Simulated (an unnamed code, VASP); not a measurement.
# In32O47F (F_O) in two plane-wave programs, part 2 of 2

One calculation is typed for both programs; each brings its own data sets. How far apart do they land? The cell is taken from a series of runs on this material, whose earlier steps may have relaxed, scaled, displaced or heated it; both programs get it as it stands.

VASP 6.6.1 and the unnamed code.

So far: The starting structure; the unnamed code: single point, PBE0 form with 19.5 % exact exchange.

## (3) VASP: single point, PBE0 form with 19.5 % exact exchange

Level of this step: PBE0 form with an exact-exchange share of 0.195; plane waves and PAW (In_d, O, F) (VASP).

The same cell, functional and mesh now go to VASP, with its own data sets.

Lines of VASP's logs that name or quote its potential files are left out.

The run reads the wave functions of an earlier VASP run, which isn't shown here.

File INCAR:

```
SYSTEM = In32O47F
PREC = Accurate
ENCUT = 520
EDIFF = 1E-06
NELM = 100
ISMEAR = 0
SIGMA = 0.01
LREAL = Auto
ALGO = Normal
LHFCALC = .TRUE.
AEXX = 0.195
GGA = PE
LASPH = .TRUE.
NELECT = 704
NBANDS = 408
PRECFOCK = Fast
LORBIT = 11
LWAVE = .FALSE.
LCHARG = .FALSE.
ISIF = 2
```

File POSCAR:

```
In32O47F
1.0
    5.5086956413      3.1804469446      9.7089924256
   -5.5086956413      3.1804469446      9.7089924256
    0.0000000000     -6.3608937895      9.7089924583
In O F
32 47 1
Direct
    0.3209700000      0.3212600000      0.3252500000
    0.4302500000      0.4272600000      0.4291100000
    0.1790300000      0.1773100000      0.1797100000
    0.0708900000      0.0709300000      0.0725600000
    0.3130300000      0.3172100000      0.8274400000
    0.4233700000      0.4316300000      0.9377900000
    0.1776700000      0.1773900000      0.6800900000
    0.0722700000      0.0706300000      0.5725200000
    0.3226700000      0.8212400000      0.3213100000
    0.4271700000      0.9331200000      0.4260800000
    0.1782500000      0.6779000000      0.1799200000
    0.0710900000      0.5715200000      0.0717900000
    0.3223000000      0.8208800000      0.8216100000
    0.4292000000      0.9279400000      0.9285100000
    0.1814500000      0.6771200000      0.6783900000
    0.0732500000      0.5702400000      0.5727200000
    0.8228700000      0.3209400000      0.3208700000
    0.9299400000      0.4278800000      0.4279500000
    0.6780900000      0.1785800000      0.1775700000
    0.5724200000      0.0717100000      0.0693600000
    0.8217000000      0.3215700000      0.8205700000
    0.9255600000      0.4275700000      0.9298400000
    0.6879900000      0.1635700000      0.6741000000
    0.5713700000      0.0696000000      0.5696700000
    0.8228100000      0.8229100000      0.3198600000
    0.9309500000      0.9259100000      0.4280100000
    0.6782800000      0.6782100000      0.1785500000
    0.5707300000      0.5714400000      0.0731400000
    0.8247300000      0.8157100000      0.8236400000
    0.9295100000      0.9276000000      0.9281400000
    0.6811500000      0.6792200000      0.6794400000
    0.5767100000      0.5852600000      0.5628200000
    0.0244300000      0.3744100000      0.2263800000
    0.3769300000      0.2297200000      0.0172400000
    0.2270400000      0.0234800000      0.3752500000
    0.4755800000      0.1282400000      0.2704400000
    0.2696000000      0.4762100000      0.1306600000
    0.1247000000      0.2728800000      0.4776400000
    0.0238900000      0.3745700000      0.7268600000
    0.3748200000      0.2256700000      0.5254500000
    0.2273000000      0.0237900000      0.8757000000
    0.4781800000      0.1271500000      0.7733600000
    0.2791400000      0.4730700000      0.6274000000
    0.1201600000      0.2726200000      0.9812100000
    0.0245300000      0.8744100000      0.2262900000
    0.3751200000      0.7250300000      0.0235100000
    0.2275800000      0.5231600000      0.3765700000
    0.4768900000      0.6242700000      0.2746300000
    0.2751400000      0.9770600000      0.1244500000
    0.1274300000      0.7713900000      0.4773700000
    0.0246800000      0.8733700000      0.7264200000
    0.3773700000      0.7259000000      0.5236300000
    0.2335500000      0.5191200000      0.8738900000
    0.4774500000      0.6216800000      0.7726400000
    0.2743700000      0.9760100000      0.6253400000
    0.1263600000      0.7717700000      0.9756800000
    0.5239600000      0.3742600000      0.2269200000
    0.8742400000      0.2256700000      0.0232400000
    0.7274300000      0.0238900000      0.3736400000
    0.9770800000      0.1231500000      0.2753700000
    0.7731800000      0.4759500000      0.1261100000
    0.6269800000      0.2709600000      0.4781900000
    0.8750500000      0.2249300000      0.5244800000
    0.7271800000      0.0229300000      0.8734300000
    0.9761900000      0.1245600000      0.7739100000
    0.7726200000      0.4778700000      0.6238400000
    0.6234100000      0.2757700000      0.9716700000
    0.5243900000      0.8754700000      0.2261200000
    0.8755500000      0.7253500000      0.0237800000
    0.7263400000      0.5239000000      0.3757700000
    0.9754400000      0.6256700000      0.2737400000
    0.7734400000      0.9774400000      0.1233800000
    0.6239700000      0.7807400000      0.4762400000
    0.5231900000      0.8744100000      0.7276200000
    0.8771800000      0.7249300000      0.5233900000
    0.7253700000      0.5231600000      0.8759900000
    0.9803700000      0.6205900000      0.7752400000
    0.7745800000      0.9680900000      0.6268400000
    0.6254700000      0.7728200000      0.9764400000
    0.5349000000      0.3744200000      0.7159100000
```

File KPOINTS:

```
Automatic mesh
0
Gamma
1 1 1
0 0 0
```

PAW data sets: In_d, O and F (PBE family, release 64).

Launch:

```sh
> export OMP_NUM_THREADS=3
> mpirun -np 1 vasp_gam
```

Numbers of over 12 decimals in the logs are rounded to 6 here.

Output:

```text
[banner, memory and clock lines left out]
running    1 mpi-ranks, on    1 nodes
[...]
Offloading initialized ...    1 GPUs detected
[...]
LDA part: xc-table for (Slater+PW92), standard interpolation
 found WAVECAR, reading the header
 POSCAR, INCAR and KPOINTS ok, starting setup
[...]
reading WAVECAR
 the WAVECAR file was read successfully
 initial charge from wavefunction
 entering main loop
       N       E                     dE             d eps       ncg     rms          rms(c)
DAV:   1    -0.567939687073E+03   -0.56794E+03   -0.10157E+01  1072   0.819E+00    0.129E+01
DAV:   2    -0.568168609766E+03   -0.22892E+00   -0.10467E+00  1056   0.215E+00    0.167E+01
DAV:   3    -0.568130558510E+03    0.38051E-01   -0.10748E-01  1272   0.696E-01    0.132E+01
DAV:   4    -0.568125498104E+03    0.50604E-02   -0.26026E-02  1056   0.424E-01    0.815E+00
[...]
DAV:   8    -0.568121813185E+03    0.72948E-04   -0.56156E-05  1240   0.250E-02    0.117E+00
DAV:   9    -0.568121799758E+03    0.13427E-04   -0.29602E-05  1088   0.160E-02    0.710E-01
DAV:  10    -0.568121798818E+03    0.93978E-06   -0.67038E-06   800   0.795E-03
   1 F= -.56812180E+03 E0= -.56812180E+03  d E =-.200430E-73
```

OUTCAR, selected parts (step 3):

```text
  FREE ENERGIE OF THE ION-ELECTRON SYSTEM (eV)
  ---------------------------------------------------
  free  energy   TOTEN  =      -568.1217988179 eV

  energy  without entropy=     -568.1217988179  energy(sigma->0) =     -568.12179882
```

The run ends at a pressure of -1.04 GPa, with forces up to 0.052 eV/Å.

## (4) Differences

Known differences besides the potentials themselves: exact exchange at q = 0 is treated differently, which shows on coarse meshes; VASP keeps PBE cores, the unnamed code makes them for the functional; fixed occupations in the unnamed code, narrow Gaussian smearing in VASP; the cutoff is 420 eV in the unnamed code and 520 eV in VASP (PREC = Accurate, projectors in real space); VASP takes a coarser grid for exact exchange (PRECFOCK = Fast). Total energies have different zeros and are not compared.

Compared:

| quantity | unnamed code | VASP | difference |
| --- | --- | --- | --- |
| gap on the k mesh (eV) | 2.933 | 2.977 | -0.044 |

The largest component of a force difference here is 22 meV/Å. A gap on the mesh is an upper bound, since the band edges may lie between its points. The cell carries a charge of +1 e against a uniform background, so its pressure also hangs on how the neutralising background is counted, and in a defect's cell a gap may be the spacing between its levels.

## (5) Summary of results

| Property | Result |
| --- | --- |
| difference in gap on the k mesh (single point, PBE0 form with 19.5 % exact exchange) | -0.044 eV |

**Reading.** The difference in gap on the k mesh is -0.044 eV (single point, PBE0 form with 19.5 % exact exchange), within the 0.08 eV picked in this series as the mark of a large difference. Such differences can come from data sets, numerical settings and the points named under the comparisons, not from the functional's error against experiment.

[Lines on the potential files, build, host, timing and source positions are cut from VASP's logs without a mark.]

[Logs are printed without paths, hosts, clocks, repeated set-up lines and the standing remarks that a program may print on its own settings, such as how far it seeks lower states.]

[Hosts, paths, dates, database ids (printed as entryN), source tags and the programs' standing remarks are cut or masked in the printed files.]

[VASP runs that did not converge can be left out without a line of their own.]
